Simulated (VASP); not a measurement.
# HgPt (P4/mmm) in VASP: a series of runs

Runs on HgPt. Level: PBEsol. Tasks: single point.

All numbers are computed with VASP 6.6.1; they aren't measurements. Logs are shortened: lines on timing, memory, paths and dates and some standing lists are left out, and cuts for length are marked.

## (1) The cell of the first run

It takes space group P4/mmm (No. 123, tetragonal). The conventional cell has a = 2.848 Å, b = 2.848 Å, c = 3.724 Å, α = 90.00°, β = 90.00°, γ = 90.00°. Hg (site symmetry 4/mmm) has 8 Pt at 2.74 Å and 6 Hg at 2.85 to 3.72 Å within 3.8 Å. Within 3.8 Å of Pt (site symmetry 4/mmm) lie 8 Hg at 2.74 Å and 6 Pt at 2.85 to 3.72 Å.

## (2) Single point, PBEsol (15.10 Å³/atom)

INCAR

```
  PREC = Accurate
  ENCUT = 570
  EDIFF = 1E-6
  ISMEAR = 0
  SIGMA = 0.1
  LREAL = False
  LASPH = True
  NELM = 120
  ALGO = Normal
  ISIF = 2
  LWAVE = False
  LCHARG = False
  GGA = PS
  NBANDS = 26
  GGA_COMPAT = False
```

KPOINTS

```
regular mesh
0
Gamma
  14 14 12
```

POSCAR

```
HgPt
1.0
    2.8475205996      0.0000000000      0.0000000000
    0.0000000000      2.8475205996      0.0000000000
    0.0000000000      0.0000000000      3.7243489260
Hg Pt
1 1
Direct
    0.0000000000      0.0000000000      0.0000000000
    0.5000000000      0.5000000000      0.5000000000
```

Potentials or basis: VASP PAW PBE potentials, release 64 (Hg_sv_GW, Pt_sv_GW).

On the command line:

```bash
> cat potpaw_PBE.64/Hg_sv_GW/POTCAR potpaw_PBE.64/Pt_sv_GW/POTCAR > POTCAR
> mpirun -np 1 vasp_std > vasp.out
```

OUTCAR:

```text
PREC = Accurate
   ENCUT = 570
   EDIFF = 1E-6
   ISMEAR = 0
   LREAL = False
   LASPH = True
   NELM = 120
   ISIF = 2
   GGA = PS

 ion  position               nearest neighbor table
   1  0.000  0.000  0.000-   2 2.74   2 2.74   2 2.74   2 2.74   2 2.74   2 2.74   2 2.74   2 2.74

   2  0.500  0.500  0.500-   1 2.74   1 2.74   1 2.74   1 2.74   1 2.74   1 2.74   1 2.74   1 2.74

  LATTYP: Found a simple tetragonal cell.
 ALAT       =     2.8475205996
 C/A-ratio  =     1.3079269476

  Lattice vectors:

 A1 = (   2.8475205996,   0.0000000000,   0.0000000000)
 A2 = (   0.0000000000,   2.8475205996,   0.0000000000)
 A3 = (   0.0000000000,   0.0000000000,   3.7243489260)

Analysis of symmetry for initial positions (statically):
=====================================================================
 Subroutine PRICEL returns:
 Original cell was already a primitive cell.

 Routine SETGRP: Setting up the symmetry group for a
 simple tetragonal supercell.

 Subroutine GETGRP returns: Found 16 space group operations
 (whereof 16 operations were pure point group operations)
 out of a pool of 16 trial point group operations.

The static configuration has the point symmetry D_4h.

Analysis of symmetry for dynamics (positions and initial velocities):
=====================================================================
 Subroutine PRICEL returns:
 Original cell was already a primitive cell.

 Routine SETGRP: Setting up the symmetry group for a
 simple tetragonal supercell.

 Subroutine GETGRP returns: Found 16 space group operations
 (whereof 16 operations were pure point group operations)
 out of a pool of 16 trial point group operations.

The dynamic configuration has the point symmetry D_4h.

 Subroutine INISYM returns: Found 16 space group operations
 (whereof 16 operations are pure point group operations),
 and found     1 'primitive' translations

----------------------------------------------------------------------------------------

                                     Primitive cell

  volume of cell :      30.1984

  direct lattice vectors                    reciprocal lattice vectors
     2.847520600  0.000000000  0.000000000     0.351182710  0.000000000  0.000000000
     0.000000000  2.847520600  0.000000000     0.000000000  0.351182710  0.000000000
     0.000000000  0.000000000  3.724348926     0.000000000  0.000000000  0.268503306

  length of vectors
     2.847520600  2.847520600  3.724348926     0.351182710  0.351182710  0.268503306

  position of ions in fractional coordinates (direct lattice)
     0.000000000  0.000000000  0.000000000
     0.500000000  0.500000000  0.500000000

  ion indices of the primitive-cell ions
   primitive index   ion index
                 1           1
                 2           2

----------------------------------------------------------------------------------------

 KPOINTS: regular mesh

Automatic generation of k-mesh.
 Grid dimensions read from file:
 generate k-points for:   14   14   12

 Generating k-lattice:

  Cartesian coordinates                     Fractional coordinates (reciprocal lattice)
     0.025084479  0.000000000  0.000000000     0.071428571  0.000000000  0.000000000
     0.000000000  0.025084479  0.000000000     0.000000000  0.071428571  0.000000000
     0.000000000  0.000000000  0.022375276     0.000000000  0.000000000  0.083333333

  Length of vectors
     0.025084479  0.025084479  0.022375276

  Shift w.r.t. Gamma in fractional coordinates (k-lattice)
     0.000000000  0.000000000  0.000000000

 Subroutine IBZKPT returns following result:
 ===========================================

 Found    252 irreducible k-points:

 Following reciprocal coordinates:
            Coordinates               Weight
  0.000000  0.000000  0.000000      1.000000
  0.071429  0.000000  0.000000      4.000000
  0.142857  0.000000  0.000000      4.000000
  0.214286  0.000000  0.000000      4.000000
  0.285714  0.000000  0.000000      4.000000
  0.357143  0.000000  0.000000      4.000000
[... 16 lines left out ...]
  0.285714  0.214286  0.000000      8.000000
  0.357143  0.214286  0.000000      8.000000
 [... further k-points ...]
   k-points           NKPTS =    252   k-points in BZ     NKDIM =    252   number of bands    NBANDS=     26
   number of dos      NEDOS =    301   number of ions     NIONS =      2
   total plane-waves  NPLWV =  17280
   dimension x,y,z NGX =    24 NGY =   24 NGZ =   30
   dimension x,y,z NGXF=    48 NGYF=   48 NGZF=   60
   ions per type =               1   1
   NGX,Y,Z   is equivalent  to a cutoff of  14.01, 14.01, 13.39 a.u.
   NGXF,Y,Z  is equivalent  to a cutoff of  28.02, 28.02, 26.78 a.u.
 SYSTEM =  unknown system
   PREC   = accura    normal or accurate (medium, high low for compatibility)
   ISTART =      0    job   : 0-new  1-cont  2-samecut
   ICHARG =      2    charge: 1-file 2-atom 10-const
   ISPIN  =      1    spin polarized calculation?
   LNONCOLLINEAR =      F non collinear calculations
   LSORBIT =      F    spin-orbit coupling
   LASPH  =      T    aspherical Exc in radial PAW
   ENCUT  =  570.0 eV  41.89 Ry    6.47 a.u.   5.54  5.54  7.25*2*pi/ulx,y,z
   NELM   =    120;   NELMIN=  2; NELMDL= -5     # of ELM steps
   EDIFF  = 0.1E-05   stopping-criterion for ELM
   LREAL  =      F    real-space projection
   EDIFFG = 0.1E-04   stopping-criterion for IOM
   NSW    =      0    number of steps for IOM
   IBRION =     -1    ionic relax: 0-MD 1-quasi-New 2-CG
   NFREE  =      0    steps in history (QN), initial steepest desc. (CG)
   ISIF   =      2    stress and relaxation
   ISYM   =      2    0-nonsym 1-usesym 2-fastsym
   POTIM  = 0.5000    time-step for ionic-motion
   TEBEG  =    0.0;   TEEND  =   0.0 temperature during run
   PSTRESS=    0.0 pullay stress
   NELECT =      38.0000    total number of electrons
   NUPDOWN=      -1.0000    fix difference up-down
   EMIN   =  10.00;   EMAX   =-10.00  energy-range for DOS
   EFERMI =   0.00;   METHOD = LEGACY
   ISMEAR =     0;   SIGMA  =   0.10  broadening in eV -4-tet -1-fermi 0-gaus
   EFERMI_NEDOS =   21; number of points for ismear=-14 and -15
   IALGO  =     38    algorithm
   IMIX   =      4    mixing-type and parameters
     AMIX     =   0.40;   BMIX     =  1.00
     AMIX_MAG =   1.60;   BMIX_MAG =  1.00
  volume/ion in A,a.u.               =      15.10       101.89
  Fermi-wavevector in a.u.,A,eV,Ry     =   1.767426  3.339952 42.501824  3.123796
  Thomas-Fermi vector in A             =   2.834814
   LORBIT       =      0    0 simple, 1 ext, 2 COOP (PROOUT), +10 PAW based schemes
   GGA     = PS    functional components
   LHFCALC =     F    Hartree Fock is set to
   AEXX    =    0.0000 exact exchange contribution
   IVDW    =     0    specifies the selected vdW correction
   LEPSILON=     F    determine dielectric tensor
   LRPA    =     F    only Hartree local field effects (RPA)
 non-spin polarized calculation
 Gauss-broadening in eV      SIGMA  =   0.10
  energy-cutoff  :      570.00
  volume of cell :       30.20
 maximum number of plane-waves:       958
 NGX is ok and might be reduce to    24
   NGX = 11   NGY = 11   NGZ = 15

 number of electron      38.0000001 magnetization

 Free energy of the ion-electron system (eV)
  ---------------------------------------------------
  ext. energy  EPLUGINS =         0.00000000
  ---------------------------------------------------
  free energy    TOTEN  =        -7.22675065 eV

  energy without entropy =       -7.22462200  energy(sigma->0) =       -7.22568632

 E-fermi :  11.3093     XC(G=0): -14.3078

 val. band max:       11.2745989876   @ k =   0.5000   0.2857   0.1667
 cond. band min:      11.3353629898   @ k =   0.0714   0.0000   0.1667
 fundamental gap:      0.0607640022
 Fermi energy:        11.3092664816

 k-point     1 :       0.0000    0.0000    0.0000
  band No.  band energies     occupation
      1    -104.5048      2.00000
      2     -87.1629      2.00000
      3     -52.8024      2.00000
      4     -52.7903      2.00000
      5     -52.7903      2.00000
      6     -41.3635      2.00000
[... 18 lines left out ...]
     25      28.4658      0.00000
     26      29.0294      0.00000

 k-point     2 :       0.0714    0.0000    0.0000
  band No.  band energies     occupation
      1    -104.5047      2.00000
      2     -87.1625      2.00000
      3     -52.8019      2.00000
      4     -52.7951      2.00000
      5     -52.7899      2.00000
      6     -41.3627      2.00000
[... 18 lines left out ...]
     25      28.4924      0.00000
     26      28.9113      0.00000

 k-point     3 :       0.1429    0.0000    0.0000
  band No.  band energies     occupation
      1    -104.5042      2.00000
      2     -87.1613      2.00000
      3     -52.8084      2.00000
      4     -52.8006      2.00000
      5     -52.7888      2.00000
      6     -41.3608      2.00000
[... 18 lines left out ...]
     25      27.4759      0.00000
     26      29.2807      0.00000

 k-point     4 :       0.2143    0.0000    0.0000
  band No.  band energies     occupation
      1    -104.5036      2.00000
      2     -87.1598      2.00000
      3     -52.8276      2.00000
      4     -52.7987      2.00000
      5     -52.7873      2.00000
      6     -41.3582      2.00000
[... 18 lines left out ...]
     25      26.3626      0.00000
     26      28.9883      0.00000

 k-point     5 :       0.2857    0.0000    0.0000
  band No.  band energies     occupation
      1    -104.5029      2.00000
      2     -87.1580      2.00000
      3     -52.8489      2.00000
      4     -52.7965      2.00000
      5     -52.7856      2.00000
      6     -41.3551      2.00000
[... 18 lines left out ...]
     25      26.6365      0.00000
     26      28.4283      0.00000

 k-point     6 :       0.3571    0.0000    0.0000
  band No.  band energies     occupation
      1    -104.5022      2.00000
      2     -87.1565      2.00000
      3     -52.8680      2.00000
      4     -52.7946      2.00000
      5     -52.7840      2.00000
      6     -41.3890      2.00000
[... 427 lines left out ...]
 k-point    21 :       0.5000    0.1429    0.0000
  band No.  band energies     occupation
      1    -104.5011      2.00000
      2     -87.1533      2.00000
      3     -52.8843      2.00000
      4     -52.8006      2.00000
      5     -52.7912      2.00000
      6     -41.4210      2.00000
[... 18 lines left out ...]
     25      24.5598      0.00000
     26      25.3847      0.00000

 k-point    22 :       0.2143    0.2143    0.0000
  band No.  band energies     occupation
      1    -104.5024      2.00000
      2     -87.1568      2.00000
      3     -52.8247      2.00000
      4     -52.8245      2.00000
      5     -52.7951      2.00000
      6     -41.3519      2.00000
[... 18 lines left out ...]
     25      27.4652      0.00000
     26      27.9294      0.00000

 k-point    23 :       0.2857    0.2143    0.0000
  band No.  band energies     occupation
      1    -104.5016      2.00000
      2     -87.1551      2.00000
      3     -52.8458      2.00000
      4     -52.8229      2.00000
      5     -52.7931      2.00000
      6     -41.3485      2.00000
[... 18 lines left out ...]
     25      26.9305      0.00000
     26      26.9735      0.00000

 k-point    24 :       0.3571    0.2143    0.0000
  band No.  band energies     occupation
      1    -104.5010      2.00000
      2     -87.1534      2.00000
      3     -52.8649      2.00000
      4     -52.8213      2.00000
      5     -52.7913      2.00000
      6     -41.3807      2.00000
[... 18 lines left out ...]
     25      25.5069      0.00000
     26      25.7210      0.00000

 [... further k-points ...]
[... 5 lines left out ...]
  --------------------------------------------------------------------------------------
  -------------------------------------------------------------------------------------
  Total        5.9780493      5.9780493      5.9922013      0.0000000      0.0000000      0.0000000
  in kB      317.1655176    317.1655176    317.9163539      0.0000000      0.0000000      0.0000000
  external PRESSURE =     317.4157964 kB  Pullay stress =       0.0000000 kB

 VOLUME and BASIS-vectors are now :
 -----------------------------------------------------------------------------
  energy-cutoff  :      570.00
  volume of cell :       30.20
      direct lattice vectors                 reciprocal lattice vectors
     2.847520600  0.000000000  0.000000000     0.351182710  0.000000000  0.000000000
     0.000000000  2.847520600  0.000000000     0.000000000  0.351182710  0.000000000
     0.000000000  0.000000000  3.724348926     0.000000000  0.000000000  0.268503306

 POSITION                                       TOTAL-FORCE (eV/Angst)
 -----------------------------------------------------------------------------------
      0.00000      0.00000      0.00000         0.000000      0.000000      0.000000
      1.42376      1.42376      1.86217         0.000000      0.000000      0.000000
 -----------------------------------------------------------------------------------
    total drift:                                0.000000      0.000000     -0.000000

  FREE ENERGIE OF THE ION-ELECTRON SYSTEM (eV)
  ---------------------------------------------------
  free  energy   TOTEN  =        -7.2267506460 eV

  energy  without entropy=       -7.2246219971  energy(sigma->0) =       -7.22568632
```

Run time: 72 s. Hardware: 1 thread of Intel Xeon 6975P-C (Granite Rapids), shared host; peak memory 0.38 GiB.

Results:

* Free energy: -7.2268 eV
* Pressure: 31.7 GPa
* Band gap on the k mesh: zero (bands 19 and 20 overlap by 4.33 eV)

Levels at points of the mesh, in eV from the Fermi level:
```csv
k point,band 15,band 16,band 17,band 18,band 19,band 20,band 21,band 22,band 23,band 24
"(0.00, 0.00, 0.00)",-4.69,-3.46,-1.27,-1.27,-1.00,1.07,7.63,8.69,8.69,13.71
"(0.50, 0.00, 0.00)",-4.91,-4.73,-3.52,-2.90,-2.08,1.03,9.22,10.24,10.98,11.73
"(0.50, 0.50, 0.00)",-1.62,-1.62,-1.55,-0.54,-0.54,0.07,5.02,6.30,9.64,10.12
"(0.00, 0.00, 0.50)",-6.63,-5.38,-2.98,-2.67,-2.67,-1.23,14.53,14.53,14.82,15.27
"(0.50, 0.00, 0.50)",-4.21,-2.56,-1.80,-1.76,-1.28,-1.16,3.26,3.81,12.76,13.13
"(0.50, 0.50, 0.50)",-5.35,-5.35,-2.09,0.08,2.21,5.77,6.38,6.38,6.39,6.39
```

Caveat: the cell stands under pressure; the PAW data sets were made with another functional, which shifts forces and pressure a little; spin-orbit coupling is left out, which moves the levels of the heavy elements.

## (3) Single point, PBEsol (16.64 Å³/atom)

This run uses another cell than the first one, of 16.64 Å³/atom.

INCAR

```
PREC = Accurate
ENCUT = 570
EDIFF = 1E-6
ISMEAR = 0
SIGMA = 0.1
LREAL = F
LASPH = T
NELM = 120
ALGO = Normal
ISIF = 2
LWAVE = F
LCHARG = F
GGA = PS
NBANDS = 26
GGA_COMPAT = F
```

KPOINTS is that of step 2.

POSCAR

```
HgPt
1.0
    2.9470311397      0.0000000000      0.0000000000
    0.0000000000      2.9470311397      0.0000000000
    0.0000000000      0.0000000000      3.8326902671
Hg Pt
1 1
Direct
    0.0000000000      0.0000000000      0.0000000000
    0.5000000000      0.5000000000      0.5000000000
```

Potentials or basis: VASP PAW PBE potentials, release 64 (Hg_sv_GW, Pt_sv_GW).

On the command line:

```bash
> cat potpaw_PBE.64/Hg_sv_GW/POTCAR potpaw_PBE.64/Pt_sv_GW/POTCAR > POTCAR
> mpirun -np 1 vasp_std > vasp.out
```

Run time: 77 s. Hardware: 1 thread of Intel Xeon 6975P-C (Granite Rapids), shared host; peak memory 0.4 GiB.

The run converged. Its results:

```
Free energy            : -7.5752 eV
Pressure               : 5.2 GPa
Band gap on the k mesh : zero (bands 19 and 20 overlap by 3.93 eV)
```

Stress tensor (GPa, compression positive):
```
5.16 0.00 0.00
0.00 5.16 0.00
0.00 0.00 5.24
```

Levels at points of the mesh, in eV from the Fermi level:
```tsv
k point	band 17	band 18	band 19	band 20	band 21	band 22
(0.00, 0.00, 0.00)	-1.18	-1.18	-0.89	1.37	6.75	8.42
(0.50, 0.00, 0.00)	-3.47	-2.46	-1.77	0.87	8.76	9.69
(0.50, 0.50, 0.00)	-1.46	-0.20	-0.20	0.01	4.22	5.48
(0.00, 0.00, 0.50)	-2.49	-2.29	-2.29	-1.07	13.67	13.67
(0.50, 0.00, 0.50)	-1.58	-1.33	-1.18	-1.07	2.74	3.24
(0.50, 0.50, 0.50)	-1.75	0.02	1.81	5.17	6.03	6.03
```

Caveat: the cell stands under pressure; the PAW data sets were made with another functional, which shifts forces and pressure a little; spin-orbit coupling is left out, which moves the levels of the heavy elements.

## (4) Single point, PBEsol

This run uses another cell than the first one, of 17.16 Å³/atom.

INCAR

```
SYSTEM = HgPt
ALGO     = Normal         ! electronic algorithm
EDIFF    = 1E-6           ! SCF threshold, eV
ENCUT    = 570            ! plane-wave cutoff, eV
GGA      = PS             ! functional
GGA_COMPAT= .FALSE.      
ISIF     = 2              ! what is computed and relaxed
ISMEAR   = 0              ! smearing method
LASPH    = .TRUE.         ! aspherical terms in the spheres
LCHARG   = .FALSE.        ! write CHGCAR
LREAL    = .FALSE.        ! projectors in reciprocal space
LWAVE    = .FALSE.        ! write WAVECAR
NBANDS   = 26             ! bands
NELM     = 120            ! most SCF steps
PREC     = Accurate       ! precision mode
SIGMA    = 0.1            ! smearing width, eV
```

KPOINTS

```
k-points
0
G
  14 14 12
  0 0 0
```

POSCAR

```
HgPt
1.0
    2.9771049632      0.0000000000      0.0000000000
    0.0000000000      2.9771049632      0.0000000000
    0.0000000000      0.0000000000      3.8718020528
Hg Pt
1 1
Direct
    0.0000000000      0.0000000000      0.0000000000
    0.5000000000      0.5000000000      0.5000000000
```

On the command line:

```bash
> cat potpaw_PBE.64/Hg_sv_GW/POTCAR potpaw_PBE.64/Pt_sv_GW/POTCAR > POTCAR
> mpirun -np 1 vasp_std > vasp.out
```

It took 3.6 min on 1 thread of Intel Xeon Platinum 8259CL at 2.50GHz (Skylake/Cascade Lake), shared host; peak memory 0.41 GiB.

It converged, with:

* Free energy: -7.5945 eV
* Pressure: -0.6 GPa
* Band gap on the k mesh: zero (bands 19 and 20 overlap by 3.85 eV)

Levels at points of the mesh, in eV from the Fermi level:
| k point | band 16 | band 17 | band 18 | band 19 | band 20 | band 21 | band 22 | band 23 |
| --- | --- | --- | --- | --- | --- | --- | --- | --- |
| (0.00, 0.00, 0.00) | -2.98 | -1.14 | -1.14 | -0.86 | 1.44 | 6.47 | 8.36 | 8.36 |
| (0.50, 0.00, 0.00) | -3.79 | -3.45 | -2.34 | -1.68 | 0.83 | 8.59 | 9.49 | 10.05 |
| (0.50, 0.50, 0.00) | -1.52 | -1.42 | -0.09 | -0.09 | 0.01 | 4.00 | 5.26 | 9.29 |
| (0.00, 0.00, 0.50) | -4.35 | -2.36 | -2.17 | -2.17 | -1.02 | 13.41 | 13.41 | 14.16 |
| (0.50, 0.00, 0.50) | -1.85 | -1.53 | -1.19 | -1.14 | -1.04 | 2.58 | 3.08 | 12.96 |
| (0.50, 0.50, 0.50) | -4.37 | -1.66 | 0.01 | 1.70 | 5.01 | 5.93 | 5.93 | 5.94 |

Caveat: the PAW data sets were made with another functional, which shifts forces and pressure a little; spin-orbit coupling is left out, which moves the levels of the heavy elements.

## (5) Overview

```tsv
cell	gap on the mesh (eV)	pressure (GPa)
a = 2.848, b = 2.848, c = 3.724 Å, 2 atoms	none	31.7
a = 2.947, b = 2.947, c = 3.833 Å, 2 atoms	none	5.2
a = 2.977, b = 2.977, c = 3.872 Å, 2 atoms	none	-0.6
```

Alike in all rows: task single point; level PBEsol; potentials or basis VASP PAW PBE potentials, release 64 (Hg_sv_GW, Pt_sv_GW); no spin polarisation; k mesh 14 × 14 × 12; cutoff (eV) 570; smearing gaussian 0.1 eV.

Caveats: the PAW data sets were made with another functional, which shifts forces and pressure a little; spin-orbit coupling is left out, which moves the levels of the heavy elements; the cell stands under pressure (at least some runs).

Total energies depend on the potentials used, so only differences within one code and one set of settings carry meaning.

The gap in the log of VASP goes by the Fermi energy; the results here count the filled bands.